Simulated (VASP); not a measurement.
# ScIn3 (R-3m) in VASP: a series of runs, part 2 of 2

VASP 6.6.1. Earlier steps stand in the parts before.

## 3. Single point, PBEsol (equal xy, yz and zx shear strains of -1 %)

File INCAR:

```
SYSTEM = ScIn3
  PREC = Accurate
  ENCUT = 520
  EDIFF = 1E-7
  ISMEAR = -1
  SIGMA = 0.08
  LREAL = .False.
  LASPH = .True.
  NELM = 100
  ALGO = Normal
  ISIF = 2
  LWAVE = .False.
  LCHARG = .False.
  GGA = PS
  NBANDS = 33
```

File KPOINTS:

```
Automatic mesh
0
Gamma
  8 8 8
  0 0 0
```

File POSCAR:

```
ScIn3
1.0
    4.4600000000     -0.0223000000     -0.0223000000
   -0.0223000000      4.4600000000     -0.0223000000
   -0.0223000000     -0.0223000000      4.4600000000
Sc In
1 3
Direct
    0.0000000000      0.0000000000      0.0000000000
    0.0000000000      0.5000000000      0.5000000000
    0.5000000000      0.0000000000      0.5000000000
    0.5000000000      0.5000000000      0.0000000000
```

Potentials or basis: VASP PAW PBE potentials, release 64 (Sc_sv, In_d).

Started as:

```
$ cat potpaw_PBE.64/Sc_sv/POTCAR potpaw_PBE.64/In_d/POTCAR > POTCAR
$ mpirun -np 1 vasp_std > vasp.out
```

OUTCAR:

```text
SYSTEM = ScIn3
   PREC = Accurate
   ENCUT = 520
   EDIFF = 1E-7
   ISMEAR = -1
   LREAL = .False.
   LASPH = .True.
   NELM = 100
   ISIF = 2
   GGA = PS

 ion  position               nearest neighbor table
   1  0.000  0.000  0.000-   2 3.14   3 3.14   4 3.14   2 3.14   3 3.14   4 3.14   4 3.17   2 3.17
                             3 3.17   4 3.17   3 3.17   2 3.17
   2  0.000  0.500  0.500-   1 3.14   3 3.14   4 3.14   1 3.14   4 3.14   3 3.14   3 3.17   1 3.17
                             3 3.17   4 3.17   4 3.17   1 3.17
   3  0.500  0.000  0.500-   1 3.14   2 3.14   4 3.14   4 3.14   1 3.14   2 3.14   4 3.17   1 3.17
                             1 3.17   2 3.17   4 3.17   2 3.17
   4  0.500  0.500  0.000-   1 3.14   2 3.14   3 3.14   3 3.14   2 3.14   1 3.14   3 3.17   2 3.17
                             1 3.17   2 3.17   3 3.17   1 3.17

  LATTYP: Found a trigonal (rhomboedric) cell.
 ALAT       =     4.4601114986
 COS(alpha) =    -0.0099745013

  Lattice vectors:

 A1 = (   4.4600000000,  -0.0223000000,  -0.0223000000)
 A2 = (  -0.0223000000,   4.4600000000,  -0.0223000000)
 A3 = (  -0.0223000000,  -0.0223000000,   4.4600000000)

Analysis of symmetry for initial positions (statically):
[... 172 lines left out ...]
  ---------------------------------------------------
  free energy    TOTEN  =       -17.06215976 eV

  energy without entropy =      -17.02549127  energy(sigma->0) =      -17.04382552

 E-fermi :   8.2060     XC(G=0): -11.0186

 val. band max:        8.1535063406   @ k =   0.3750  -0.0000  -0.0000
 cond. band min:       8.2429795286   @ k =   0.5000   0.1250  -0.0000
 fundamental gap:      0.0894731881
 Fermi energy:         8.2060357309

 k-point     1 :       0.0000    0.0000    0.0000
  band No.  band energies     occupation
      1     -41.4530      2.00000
      2     -20.1999      2.00000
      3     -20.1999      2.00000
      4     -20.1867      2.00000
      5      -6.8013      2.00000
      6      -6.7783      2.00000
[... 853 lines left out ...]
     32      12.1152      0.00000
     33      13.0636      0.00000

 [... further k-points ...]
[... 5 lines left out ...]
  --------------------------------------------------------------------------------------
  -------------------------------------------------------------------------------------
  Total       -0.1475098     -0.1475098     -0.1475098      0.1620748      0.1620748      0.1620748
  in kB       -2.6641547     -2.6641547     -2.6641547      2.9272121      2.9272121      2.9272121
  external PRESSURE =      -2.6641547 kB  Pullay stress =       0.0000000 kB

 VOLUME and BASIS-vectors are now :
 -----------------------------------------------------------------------------
  energy-cutoff  :      520.00
  volume of cell :       88.71
      direct lattice vectors                 reciprocal lattice vectors
     4.460000000 -0.022300000 -0.022300000     0.224226514  0.001126766  0.001126766
    -0.022300000  4.460000000 -0.022300000     0.001126766  0.224226514  0.001126766
    -0.022300000 -0.022300000  4.460000000     0.001126766  0.001126766  0.224226514

 POSITION                                       TOTAL-FORCE (eV/Angst)
 -----------------------------------------------------------------------------------
      0.00000      0.00000      0.00000         0.000000     -0.000000      0.000000
     -0.02230      2.21885      2.21885         0.000000      0.000000      0.000000
      2.21885     -0.02230      2.21885        -0.000000      0.000000     -0.000000
      2.21885      2.21885     -0.02230         0.000000     -0.000000      0.000000
 -----------------------------------------------------------------------------------
    total drift:                                0.000000      0.000000      0.000000

  FREE ENERGIE OF THE ION-ELECTRON SYSTEM (eV)
  ---------------------------------------------------
  free  energy   TOTEN  =       -17.0621597586 eV

  energy  without entropy=      -17.0254912749  energy(sigma->0) =      -17.04382552
```

stdout:

```text
POSCAR found type information on POSCAR ScIn
 POSCAR found :  2 types and       4 ions
 scaLAPACK will be used
 -----------------------------------------------------------------------------
|                                                                             |
|                                                                             |
|     You enforced a specific xc type in the INCAR file but a different       |
|     I HOPE YOU KNOW WHAT YOU ARE DOING!                                     |
|                                                                             |
 -----------------------------------------------------------------------------

 LDA part: xc-table for (Slater+PW92), standard interpolation
 POSCAR, INCAR and KPOINTS ok, starting setup
 FFT: planning ... GRIDC
 FFT: planning ... GRID_SOFT
 FFT: planning ... GRID
 WAVECAR not read
 entering main loop
```

Run time: 5.7 min. Hardware: 1 thread of Intel Xeon 8259CL, shared host; peak memory 0.31 GiB.

Results:

```yaml
Free_energy: -17.0622 eV
Pressure: -0.3 GPa
Band_gap_on_the_k_mesh: zero (bands 25 and 26 overlap by 3.18 eV)
```

Stress tensor (GPa, compression positive):
```
-0.27  0.29  0.29
 0.29 -0.27  0.29
 0.29  0.29 -0.27
```

Caveat: the cell differs from its parent crystal (equal xy, yz and zx shear strains of -1 %); the PAW data sets were made with another functional, which shifts forces and pressure a little; spin-orbit coupling is left out, which moves the levels of the heavy elements.

## 4. Single point, PBEsol (equal xy, yz and zx shear strains of +1 %)

File INCAR:

```
ALGO = Normal
EDIFF = 1E-7
ENCUT = 520
GGA = PS
ISIF = 2
ISMEAR = -1
LASPH = True
LCHARG = False
LREAL = False
LWAVE = False
NBANDS = 33
NELM = 80
PREC = Accurate
SIGMA = 0.08
```

File KPOINTS:

```
k-points
0
Gamma
  8 8 8
```

File POSCAR:

```
ScIn3
1.0
    4.4600000000      0.0223000000      0.0223000000
    0.0223000000      4.4600000000      0.0223000000
    0.0223000000      0.0223000000      4.4600000000
Sc In
1 3
Direct
    0.0000000000      0.0000000000      0.0000000000
    0.0000000000      0.5000000000      0.5000000000
    0.5000000000      0.0000000000      0.5000000000
    0.5000000000      0.5000000000      0.0000000000
```

Potentials or basis: VASP PAW PBE potentials, release 64 (Sc_sv, In_d).

Started as:

```
$ cat potpaw_PBE.64/Sc_sv/POTCAR potpaw_PBE.64/In_d/POTCAR > POTCAR
$ mpirun -np 1 vasp_std > vasp.out
```

OUTCAR:

```text
EDIFF = 1E-7
   ENCUT = 520
   GGA = PS
   ISIF = 2
   ISMEAR = -1
   LASPH = True
   LREAL = False
   NELM = 80
   PREC = Accurate

 ion  position               nearest neighbor table
   1  0.000  0.000  0.000-   2 3.14   3 3.14   2 3.14   4 3.14   3 3.14   4 3.14   2 3.17   2 3.17
                             3 3.17   4 3.17   3 3.17   4 3.17
   2  0.000  0.500  0.500-   1 3.14   4 3.14   1 3.14   3 3.14   3 3.14   4 3.14   1 3.17   1 3.17
                             3 3.17   4 3.17   4 3.17   3 3.17
   3  0.500  0.000  0.500-   1 3.14   4 3.14   2 3.14   4 3.14   1 3.14   2 3.14   1 3.17   4 3.17
                             2 3.17   4 3.17   1 3.17   2 3.17
   4  0.500  0.500  0.000-   2 3.14   3 3.14   1 3.14   3 3.14   1 3.14   2 3.14   1 3.17   3 3.17
                             2 3.17   3 3.17   2 3.17   1 3.17

  LATTYP: Found a trigonal (rhomboedric) cell.
 ALAT       =     4.4601114986
 COS(alpha) =     0.0100244988

  Lattice vectors:

 A1 = (   4.4600000000,   0.0223000000,   0.0223000000)
 A2 = (   0.0223000000,   4.4600000000,   0.0223000000)
 A3 = (   0.0223000000,   0.0223000000,   4.4600000000)

Analysis of symmetry for initial positions (statically):
=====================================================================
 Subroutine PRICEL returns:
 Original cell was already a primitive cell.

 Routine SETGRP: Setting up the symmetry group for a
 trigonal (rhombohedral) supercell.

 Subroutine GETGRP returns: Found 12 space group operations
 (whereof 12 operations were pure point group operations)
 out of a pool of 12 trial point group operations.

The static configuration has the point symmetry D_3d.

Analysis of symmetry for dynamics (positions and initial velocities):
=====================================================================
 Subroutine PRICEL returns:
 Original cell was already a primitive cell.

 Routine SETGRP: Setting up the symmetry group for a
 trigonal (rhombohedral) supercell.
[... 126 lines left out ...]
   IALGO  =     38    algorithm
   IMIX   =      4    mixing-type and parameters
     AMIX     =   0.40;   BMIX     =  1.00
     AMIX_MAG =   1.60;   BMIX_MAG =  1.00
  volume/ion in A,a.u.               =      22.18       149.66
  Fermi-wavevector in a.u.,A,eV,Ry     =   1.352303  2.555483 24.881306  1.828724
  Thomas-Fermi vector in A             =   2.479653
   LORBIT       =      0    0 simple, 1 ext, 2 COOP (PROOUT), +10 PAW based schemes
   GGA     = PS    functional components
   LHFCALC =     F    Hartree Fock is set to
   AEXX    =    0.0000 exact exchange contribution
   IVDW    =     0    specifies the selected vdW correction
   LEPSILON=     F    determine dielectric tensor
   LRPA    =     F    only Hartree local field effects (RPA)
 non-spin polarized calculation
  energy-cutoff  :      520.00
  volume of cell :       88.71
 maximum number of plane-waves:      2409
 NGX is ok and might be reduce to    36
   NGX = 17   NGY = 17   NGZ = 17

 number of electron      50.0000014 magnetization

 Free energy of the ion-electron system (eV)
  ---------------------------------------------------
  ext. energy  EPLUGINS =         0.00000000
  ---------------------------------------------------
  free energy    TOTEN  =       -17.06217702 eV

  energy without entropy =      -17.02550743  energy(sigma->0) =      -17.04384222

 E-fermi :   8.2061     XC(G=0): -11.0186

 val. band max:        8.1535568973   @ k =   0.3750  -0.0000  -0.0000
 cond. band min:       8.2429703629   @ k =   0.5000   0.1250  -0.0000
 fundamental gap:      0.0894134656
 Fermi energy:         8.2060677777

 k-point     1 :       0.0000    0.0000    0.0000
  band No.  band energies     occupation
      1     -41.4529      2.00000
      2     -20.2045      2.00000
      3     -20.1910      2.00000
      4     -20.1910      2.00000
      5      -6.8021      2.00000
      6      -6.7803      2.00000
[... 853 lines left out ...]
     32      11.9778      0.00000
     33      13.0664      0.00000

 [... further k-points ...]

------------------------ aborting loop because EDIFF is reached ----------------------------------------

  FORCE on cell =-STRESS in cart. coord.  units (eV):
  Direction    XX          YY          ZZ          XY          YZ          ZX
  --------------------------------------------------------------------------------------
  -------------------------------------------------------------------------------------
  Total       -0.1476237     -0.1476237     -0.1476237     -0.1629634     -0.1629634     -0.1629634
  in kB       -2.6662121     -2.6662121     -2.6662121     -2.9432595     -2.9432595     -2.9432595
  external PRESSURE =      -2.6662121 kB  Pullay stress =       0.0000000 kB

 VOLUME and BASIS-vectors are now :
 -----------------------------------------------------------------------------
  energy-cutoff  :      520.00
  volume of cell :       88.71
      direct lattice vectors                 reciprocal lattice vectors
     4.460000000  0.022300000  0.022300000     0.224226402 -0.001115554 -0.001115554
     0.022300000  4.460000000  0.022300000    -0.001115554  0.224226402 -0.001115554
     0.022300000  0.022300000  4.460000000    -0.001115554 -0.001115554  0.224226402

 POSITION                                       TOTAL-FORCE (eV/Angst)
 -----------------------------------------------------------------------------------
      0.00000      0.00000      0.00000        -0.000000     -0.000000      0.000000
      0.02230      2.24115      2.24115        -0.000000      0.000000     -0.000000
      2.24115      0.02230      2.24115         0.000000     -0.000000      0.000000
      2.24115      2.24115      0.02230         0.000000      0.000000      0.000000
 -----------------------------------------------------------------------------------
    total drift:                                0.000000      0.000000      0.000000

  FREE ENERGIE OF THE ION-ELECTRON SYSTEM (eV)
  ---------------------------------------------------
  free  energy   TOTEN  =       -17.0621770179 eV

  energy  without entropy=      -17.0255074277  energy(sigma->0) =      -17.04384222
```

OSZICAR:

```text
N       E                     dE             d eps       ncg     rms          rms(c)
DAV:   1     0.522274214386E+03    0.52227E+03   -0.23273E+04  4290   0.208E+03
DAV:   2     0.352752003136E+02   -0.48700E+03   -0.47870E+03  4290   0.536E+02
DAV:   3    -0.162661218070E+02   -0.51541E+02   -0.50741E+02  5272   0.204E+02
DAV:   4    -0.183047086025E+02   -0.20386E+01   -0.20300E+01  5618   0.455E+01
DAV:   5    -0.184199747398E+02   -0.11527E+00   -0.11525E+00  7084   0.105E+01    0.907E+00
DAV:   6    -0.171722091539E+02    0.12478E+01   -0.42788E+00  5725   0.162E+01    0.323E+00
DAV:   7    -0.170944288485E+02    0.77780E-01   -0.37266E-01  5926   0.583E+00    0.191E+00
DAV:   8    -0.170651170165E+02    0.29312E-01   -0.11308E-01  5663   0.296E+00    0.550E-01
DAV:   9    -0.170632736623E+02    0.18434E-02   -0.31748E-02  5728   0.186E+00    0.243E-01
DAV:  10    -0.170628055912E+02    0.46807E-03   -0.13748E-02  6122   0.934E-01    0.184E-01
DAV:  11    -0.170622112465E+02    0.59434E-03   -0.40829E-03  6083   0.462E-01    0.488E-02
DAV:  12    -0.170621762341E+02    0.35012E-04   -0.24904E-04  6228   0.120E-01    0.912E-03
DAV:  13    -0.170621779334E+02   -0.16993E-05   -0.29077E-05  6849   0.381E-02    0.653E-03
DAV:  14    -0.170621770929E+02    0.84053E-06   -0.72304E-06  5533   0.174E-02    0.355E-03
DAV:  15    -0.170621770179E+02    0.75031E-07   -0.64781E-07  5057   0.575E-03
   1 F= -.17062177E+02 E0= -.17043842E+02  d E =-.366696E-01
```

Run time: 6 min. Hardware: 1 thread of Intel Xeon 8259CL, shared host; peak memory 0.31 GiB.

Results:

```yaml
Free_energy: -17.0622 eV
Pressure: -0.3 GPa
Band_gap_on_the_k_mesh: zero (bands 25 and 26 overlap by 3.21 eV)
```

Stress tensor (GPa, compression positive):
```
-0.27 -0.29 -0.29
-0.29 -0.27 -0.29
-0.29 -0.29 -0.27
```

Levels at points of the mesh, in eV from the Fermi level:
```
           k point  band 23  band 24  band 25  band 26  band 27  band 28
(0.00, 0.00, 0.00)    -2.03    -1.96    -1.96     1.36     1.36     1.36
(0.50, 0.00, 0.00)    -1.43    -1.01    -0.94     1.23     1.24     1.25
(0.50, 0.50, 0.00)    -4.09    -0.41    -0.36     1.11     1.56     1.62
(0.50, 0.50, 0.50)    -4.19    -3.08    -2.98    -2.98     1.34     1.86
```

Caveat: the cell differs from its parent crystal (equal xy, yz and zx shear strains of +1 %); the PAW data sets were made with another functional, which shifts forces and pressure a little; spin-orbit coupling is left out, which moves the levels of the heavy elements.

## 5. Overview

```tsv
cell	gap on the mesh (eV)	pressure (GPa)
a = 4.460 Å, angles 91.1°, 4 atoms	none	-0.2
a = 4.460 Å, angles 90.6°, 4 atoms	none	-0.3
a = 4.460 Å, angles 89.4°, 4 atoms	none	-0.3
```

Alike in all rows: task single point; level PBEsol; potentials or basis VASP PAW PBE potentials, release 64 (Sc_sv, In_d); no spin polarisation; k mesh 8 × 8 × 8; cutoff (eV) 520; smearing fermi-dirac 0.08 eV.

Caveats: the PAW data sets were made with another functional, which shifts forces and pressure a little; spin-orbit coupling is left out, which moves the levels of the heavy elements.

Absolute energies hang on the potentials; compare differences alone.

The gap in the log of VASP goes by the Fermi energy; the results here count the filled bands.